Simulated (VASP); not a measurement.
# BiPO4 (BiPO4 (P2_1/c)) (P2_1/c) in VASP: single point with r2SCAN

Aim: the single point of BiPO4 (BiPO4 (P2_1/c)) with r2SCAN.

Everything below comes from runs of VASP 6.6.1. Logs are shortened: lines on timing, memory, paths and dates and some standing lists are left out, and cuts for length are marked.

## (1) The cell of the first run

It takes space group P2_1/c (No. 14, monoclinic). The conventional cell has a = 6.487 Å, b = 6.966 Å, c = 8.174 Å, α = 90.00°, β = 126.45°, γ = 90.00°. Within 3.1 Å of Bi (site symmetry 1) lie 9 O at 2.37 to 3.05 Å. P (site symmetry 1) has 4 O at 1.53 to 1.57 Å within 2.0 Å. Within 2.0 Å of O (site symmetry 1) lie 1 P at 1.53 Å. Within 2.1 Å of O (site symmetry 1) lie 1 P at 1.55 Å. O (site symmetry 1) has 1 P at 1.57 Å within 2.1 Å. Within 2.0 Å of O (site symmetry 1) lie 1 P at 1.54 Å.

## (2) Single point, r2SCAN

Contents of POSCAR:

```
BiPO4
1.0
    6.4868800912      0.0000000000      0.0024999220
    0.0000000000      6.9657035314      0.0000000000
   -4.8584619402      0.0000000000      6.5729938825
Bi P O
4 4 16
Direct
    0.1980220997      0.3570896476      0.7857807113
    0.1980220997      0.1429103524      0.2857807113
    0.8019779003      0.6429103524      0.2142192887
    0.8019779003      0.8570896476      0.7142192887
    0.6848382172      0.3376682271      0.7980952360
    0.6848382172      0.1623317729      0.2980952360
    0.3151617828      0.6623317729      0.2019047640
    0.3151617828      0.8376682271      0.7019047640
    0.8184169641      0.4932267692      0.7606096726
    0.8184169641      0.0067732308      0.2606096726
    0.1815830359      0.5067732308      0.2393903274
    0.1815830359      0.9932267692      0.7393903274
    0.8579291818      0.1576408872      0.8766444352
    0.8579291818      0.3423591128      0.3766444352
    0.1420708182      0.8423591128      0.1233555648
    0.1420708182      0.6576408872      0.6233555648
    0.6454065384      0.3986331557      0.9621412263
    0.6454065384      0.1013668443      0.4621412263
    0.3545934616      0.6013668443      0.0378587737
    0.3545934616      0.8986331557      0.5378587737
    0.4069465338      0.2956953763      0.6153537441
    0.4069465338      0.2043046237      0.1153537441
    0.5930534662      0.7043046237      0.3846462559
    0.5930534662      0.7956953763      0.8846462559
```

Contents of INCAR.step1:

```
SYSTEM = BiPO4
ALGO = Normal
EDIFF = 1E-4
ENCUT = 520
GGA = PE
ISMEAR = -1
KPAR = 4
LASPH = .TRUE.
LCHARG = .FALSE.
LREAL = Auto
LWAVE = .TRUE.
NBANDS = 106
NELM = 80
PREC = Accurate
SIGMA = 0.01
```

Contents of INCAR.step2:

```
SYSTEM = BiPO4
ALGO = Normal
EDIFF = 1E-6
ENCUT = 520
ISIF = 2
ISMEAR = -1
ISTART = 1
KPAR = 4
LASPH = .TRUE.
LCHARG = .TRUE.
LMIXTAU = .TRUE.
LREAL = Auto
LVHAR = .TRUE.
LWAVE = .FALSE.
METAGGA = R2SCAN
NBANDS = 106
NELM = 80
PREC = Accurate
SIGMA = 0.01
```

Contents of KPOINTS:

```
k-points
0
G
  5 4 4
  0 0 0
```

Potentials or basis: VASP PAW PBE potentials, release 64 (Bi_d, P, O).

Command:

```bash
> cat potpaw_PBE.64/Bi_d/POTCAR potpaw_PBE.64/P/POTCAR potpaw_PBE.64/O/POTCAR > POTCAR
> cp INCAR.step1 INCAR
> mpirun -np 4 vasp_std > vasp.out
> cp INCAR.step2 INCAR
> mpirun -np 4 vasp_std > vasp.out
```

OUTCAR:

```text
SYSTEM = BiPO4
   EDIFF = 1E-6
   ENCUT = 520
   ISIF = 2
   ISMEAR = -1
   ISTART = 1
   LASPH = .TRUE.
   LREAL = Auto
   METAGGA = R2SCAN
   NELM = 80
   PREC = Accurate

 ion  position               nearest neighbor table
   1  0.198  0.357  0.786-  17 2.37  19 2.38  16 2.39  22 2.43  21 2.49   9 2.53  12 2.56  14 2.70
                             5 3.10   5 3.39   3 3.91
   2  0.198  0.143  0.286-  18 2.37  20 2.38  15 2.39  21 2.43  22 2.49  10 2.53  11 2.56  13 2.70
                             6 3.10   6 3.39   4 3.91
   3  0.802  0.643  0.214-  19 2.37  17 2.38  14 2.39  24 2.43  23 2.49  11 2.53  10 2.56  16 2.70
                             7 3.10   7 3.39   1 3.91
   4  0.802  0.857  0.714-  20 2.37  18 2.38  13 2.39  23 2.43  24 2.49  12 2.53   9 2.56  15 2.70
                             8 3.10   8 3.39   2 3.91
   5  0.685  0.338  0.798-   9 1.53  21 1.54  13 1.55  17 1.57   1 3.10   1 3.39
   6  0.685  0.162  0.298-  10 1.53  22 1.54  14 1.55  18 1.57   2 3.10   2 3.39
   7  0.315  0.662  0.202-  11 1.53  23 1.54  15 1.55  19 1.57   3 3.10   3 3.39
   8  0.315  0.838  0.702-  12 1.53  24 1.54  16 1.55  20 1.57   4 3.10   4 3.39
   9  0.818  0.493  0.761-   5 1.53   1 2.53   4 2.56
  10  0.818  0.007  0.261-   6 1.53   2 2.53   3 2.56
  11  0.182  0.507  0.239-   7 1.53   3 2.53   2 2.56
  12  0.182  0.993  0.739-   8 1.53   4 2.53   1 2.56
  13  0.858  0.158  0.877-   5 1.55   4 2.39   2 2.70
  14  0.858  0.342  0.377-   6 1.55   3 2.39   1 2.70
[... 8 lines left out ...]
  23  0.593  0.704  0.385-   7 1.54   4 2.43   3 2.49
  24  0.593  0.796  0.885-   8 1.54   3 2.43   4 2.49

  LATTYP: Found a simple monoclinic cell.
 ALAT       =     6.4868805729
 B/A-ratio  =     1.0738140549
 C/A-ratio  =     1.0442819057
 COS(beta)  =    -0.2407617832

  Lattice vectors:

 A1 = (   6.4868800912,   0.0000000000,   0.0024999220)
 A2 = (   0.0000000000,  -6.9657035314,   0.0000000000)
 A3 = (  -1.6284181510,   0.0000000000,  -6.5754938045)

Analysis of symmetry for initial positions (statically):
=====================================================================
 Subroutine PRICEL returns:
 Original cell was already a primitive cell.

 Routine SETGRP: Setting up the symmetry group for a
 simple monoclinic supercell.

 Subroutine GETGRP returns: Found  4 space group operations
 (whereof  2 operations were pure point group operations)
 out of a pool of  4 trial point group operations.

The static configuration has the point symmetry S_2 .
 The point group associated with its full space group is C_2h.

Analysis of symmetry for dynamics (positions and initial velocities):
=====================================================================
 Subroutine PRICEL returns:
 Original cell was already a primitive cell.

 Routine SETGRP: Setting up the symmetry group for a
 simple monoclinic supercell.

 Subroutine GETGRP returns: Found  4 space group operations
 (whereof  2 operations were pure point group operations)
 out of a pool of  4 trial point group operations.

The dynamic configuration has the point symmetry S_2 .
 The point group associated with its full space group is C_2h.

 Subroutine INISYM returns: Found  4 space group operations
 (whereof  2 operations are pure point group operations),
 and found     1 'primitive' translations

----------------------------------------------------------------------------------------

                                     Primitive cell

  volume of cell :     297.0898

  direct lattice vectors                    reciprocal lattice vectors
     6.486880091  0.000000000  0.002499922     0.154113412  0.000000000  0.113913714
     0.000000000  6.965703531  0.000000000     0.000000000  0.143560517  0.000000000
    -4.858461940  0.000000000  6.572993882    -0.000058614  0.000000000  0.152094349

  length of vectors
     6.486880573  6.965703531  8.173671207     0.191643623  0.143560517  0.152094360

  position of ions in fractional coordinates (direct lattice)
     0.198022100  0.357089648  0.785780711
     0.198022100  0.142910352  0.285780711
     0.801977900  0.642910352  0.214219289
     0.801977900  0.857089648  0.714219289
     0.684838217  0.337668227  0.798095236
     0.684838217  0.162331773  0.298095236
[... 16 lines left out ...]
     0.593053466  0.704304624  0.384646256
     0.593053466  0.795695376  0.884646256

  ion indices of the primitive-cell ions
   primitive index   ion index
                 1           1
                 2           2
                 3           3
                 4           4
                 5           5
                 6           6
[... 16 lines left out ...]
                23          23
                24          24

----------------------------------------------------------------------------------------

 KPOINTS: k-points

Automatic generation of k-mesh.
 Grid dimensions read from file:
 generate k-points for:    5    4    4

 Generating k-lattice:

  Cartesian coordinates                     Fractional coordinates (reciprocal lattice)
     0.030822682  0.000000000  0.022782743     0.200000000  0.000000000  0.000000000
     0.000000000  0.035890129  0.000000000     0.000000000  0.250000000  0.000000000
    -0.000014654  0.000000000  0.038023587     0.000000000  0.000000000  0.250000000

  Length of vectors
     0.038328725  0.035890129  0.038023590

  Shift w.r.t. Gamma in fractional coordinates (k-lattice)
     0.000000000  0.000000000  0.000000000

 Subroutine IBZKPT returns following result:
 ===========================================

 Found     33 irreducible k-points:

 Following reciprocal coordinates:
            Coordinates               Weight
  0.000000  0.000000  0.000000      1.000000
  0.200000  0.000000 -0.000000      2.000000
  0.400000  0.000000 -0.000000      2.000000
  0.000000  0.250000  0.000000      2.000000
  0.200000  0.250000 -0.000000      4.000000
  0.400000  0.250000 -0.000000      4.000000
[... 16 lines left out ...]
 -0.400000  0.500000  0.250000      2.000000
 -0.200000  0.500000  0.250000      2.000000
 [... further k-points ...]
   k-points           NKPTS =     33   k-points in BZ     NKDIM =     33   number of bands    NBANDS=    106
   number of dos      NEDOS =    301   number of ions     NIONS =     24
   total plane-waves  NPLWV = 165888
   dimension x,y,z NGX =    48 NGY =   54 NGZ =   64
   dimension x,y,z NGXF=    96 NGYF=  108 NGZF=  128
   ions per type =               4   4  16
   NGX,Y,Z   is equivalent  to a cutoff of  12.30, 12.89, 13.02 a.u.
   NGXF,Y,Z  is equivalent  to a cutoff of  24.60, 25.78, 26.03 a.u.
 SYSTEM =  BiPO4
   PREC   = accura    normal or accurate (medium, high low for compatibility)
   ISTART =      1    job   : 0-new  1-cont  2-samecut
   ICHARG =      0    charge: 1-file 2-atom 10-const
   ISPIN  =      1    spin polarized calculation?
   LNONCOLLINEAR =      F non collinear calculations
   LSORBIT =      F    spin-orbit coupling
   LASPH  =      T    aspherical Exc in radial PAW
   ENCUT  =  520.0 eV  38.22 Ry    6.18 a.u.  12.06 12.95 15.20*2*pi/ulx,y,z
   NELM   =     80;   NELMIN=  2; NELMDL=  0     # of ELM steps
   EDIFF  = 0.1E-05   stopping-criterion for ELM
   LREAL  =      T    real-space projection
   EDIFFG = 0.1E-04   stopping-criterion for IOM
   NSW    =      0    number of steps for IOM
   IBRION =     -1    ionic relax: 0-MD 1-quasi-New 2-CG
   NFREE  =      0    steps in history (QN), initial steepest desc. (CG)
   ISIF   =      2    stress and relaxation
   ISYM   =      2    0-nonsym 1-usesym 2-fastsym
   POTIM  = 0.5000    time-step for ionic-motion
   TEBEG  =    0.0;   TEEND  =   0.0 temperature during run
   PSTRESS=    0.0 pullay stress
   NELECT =     176.0000    total number of electrons
   NUPDOWN=      -1.0000    fix difference up-down
   EMIN   =  10.00;   EMAX   =-10.00  energy-range for DOS
   EFERMI =   0.00;   METHOD = LEGACY
   ISMEAR =    -1;   SIGMA  =   0.01  broadening in eV -4-tet -1-fermi 0-gaus
   EFERMI_NEDOS =   21; number of points for ismear=-14 and -15
   IALGO  =     38    algorithm
   IMIX   =      4    mixing-type and parameters
     AMIX     =   0.40;   BMIX     =  1.00
     AMIX_MAG =   1.60;   BMIX_MAG =  1.00
  volume/ion in A,a.u.               =      12.38        83.54
  Fermi-wavevector in a.u.,A,eV,Ry     =   1.374938  2.598256 25.721196  1.890455
  Thomas-Fermi vector in A             =   2.500319
   LORBIT       =      0    0 simple, 1 ext, 2 COOP (PROOUT), +10 PAW based schemes
   METAGGA = R2SCAN    functional components
   LHFCALC =     F    Hartree Fock is set to
   AEXX    =    0.0000 exact exchange contribution
   IVDW    =     0    specifies the selected vdW correction
   LEPSILON=     F    determine dielectric tensor
   LRPA    =     F    only Hartree local field effects (RPA)
 non-spin polarized calculation
  energy-cutoff  :      520.00
  volume of cell :      297.09
 maximum number of plane-waves:      8020
   NGX = 25   NGY = 25   NGZ = 31

 number of electron     176.0000047 magnetization

 Free energy of the ion-electron system (eV)
  ---------------------------------------------------
  ext. energy  EPLUGINS =         0.00000000
  ---------------------------------------------------
  free energy    TOTEN  =      -416.19511472 eV

  energy without entropy =     -416.19511472  energy(sigma->0) =     -416.19511472

 E-fermi :   4.4714     XC(G=0): -11.3055

 val. band max:        4.2248504518   @ k =   0.4000   0.0000  -0.0000
 cond. band min:       8.8042977117   @ k =   0.4000   0.2500  -0.0000
 fundamental gap:      4.5794472599
 Fermi energy:         4.4713502555

 k-point     1 :       0.0000    0.0000    0.0000
  band No.  band energies     occupation
      1     -18.3850      2.00000
      2     -18.3697      2.00000
      3     -18.3447      2.00000
      4     -18.2179      2.00000
      5     -18.1729      2.00000
      6     -18.1639      2.00000
[... 92 lines left out ...]
     99      11.0711      0.00000
    100      11.1616      0.00000

 k-point     2 :       0.2000    0.0000   -0.0000
  band No.  band energies     occupation
      1     -18.3625      2.00000
      2     -18.3576      2.00000
      3     -18.3076      2.00000
      4     -18.2106      2.00000
      5     -18.1912      2.00000
      6     -18.1694      2.00000
[... 2358 lines left out ...]
     99      11.0635      0.00000
    100      11.0635      0.00000

 [... further k-points ...]

 [bands above 100 left out]

------------------------ aborting loop because EDIFF is reached ----------------------------------------

  FORCE on cell =-STRESS in cart. coord.  units (eV):
  Direction    XX          YY          ZZ          XY          YZ          ZX
  --------------------------------------------------------------------------------------
  -------------------------------------------------------------------------------------
  Total       -0.6725917     -0.9208936     -0.8457523      0.0000000      0.0000000      0.0422813
  in kB       -3.6272234     -4.9662922     -4.5610621      0.0000000      0.0000000      0.2280190
  external PRESSURE =      -4.3848592 kB  Pullay stress =       0.0000000 kB

 VOLUME and BASIS-vectors are now :
 -----------------------------------------------------------------------------
  energy-cutoff  :      520.00
  volume of cell :      297.09
      direct lattice vectors                 reciprocal lattice vectors
     6.486880091  0.000000000  0.002499922     0.154113412  0.000000000  0.113913714
     0.000000000  6.965703531  0.000000000     0.000000000  0.143560517  0.000000000
    -4.858461940  0.000000000  6.572993882    -0.000058614  0.000000000  0.152094349

 POSITION                                       TOTAL-FORCE (eV/Angst)
 -----------------------------------------------------------------------------------
     -2.53314      2.48738      5.16543        -0.059308     -0.036059     -0.028026
     -0.10391      0.99547      1.87893        -0.059308      0.036059     -0.028026
      4.16156      4.47832      1.41007         0.059308      0.036059      0.028026
      1.73233      5.97023      4.69656         0.059308     -0.036059      0.028026
      0.56495      2.35210      5.24759         0.002380      0.000457      0.008914
      2.99418      1.13076      1.96109         0.002380     -0.000457      0.008914
[... 16 lines left out ...]
      1.97828      4.90598      2.52976        -0.079257     -0.018799     -0.086223
     -0.45095      5.54258      5.81626        -0.079257      0.018799     -0.086223
 -----------------------------------------------------------------------------------
    total drift:                               -0.000000     -0.000000     -0.000000

  FREE ENERGIE OF THE ION-ELECTRON SYSTEM (eV)
  ---------------------------------------------------
  free  energy   TOTEN  =      -416.1951147239 eV

  energy  without entropy=     -416.1951147239  energy(sigma->0) =     -416.19511472
```

It took 21 min on 4 MPI ranks of Intel Xeon Platinum 8488C (Sapphire Rapids), shared host; peak memory 0.86 GiB.

What came out:

| Quantity | Value |
| --- | --- |
| Free energy | -416.1951 eV |
| Pressure | -0.4 GPa |
| Largest force | 0.123 eV/Å |
| Band gap on the k mesh | 4.58 eV, indirect (least direct gap 4.64 eV) |

Forces on the atoms (eV/Å):
```
Bi  -0.059 -0.036 -0.028
Bi  -0.059  0.036 -0.028
Bi   0.059  0.036  0.028
Bi   0.059 -0.036  0.028
P    0.002  0.000  0.009
P    0.002  0.000  0.009
P   -0.002  0.000 -0.009
P   -0.002  0.000 -0.009
O   -0.085 -0.074  0.020
O   -0.085  0.074  0.020
O    0.085  0.074 -0.020
O    0.085 -0.074 -0.020
O   -0.057  0.105 -0.028
O   -0.057 -0.105 -0.028
O    0.057 -0.105  0.028
O    0.057  0.105  0.028
O    0.094 -0.033 -0.065
O    0.094  0.033 -0.065
O   -0.094  0.033  0.065
O   -0.094 -0.033  0.065
O    0.079  0.019  0.086
O    0.079 -0.019  0.086
O   -0.079 -0.019 -0.086
O   -0.079  0.019 -0.086
```

Stress tensor (GPa, compression positive):
```
-0.36  0.00  0.02
 0.00 -0.50  0.00
 0.02  0.00 -0.46
```

Caveat: the PAW data sets were made with another functional, which shifts forces and pressure a little; spin-orbit coupling is left out, which moves the levels of the heavy elements. A k mesh can miss the band edges.
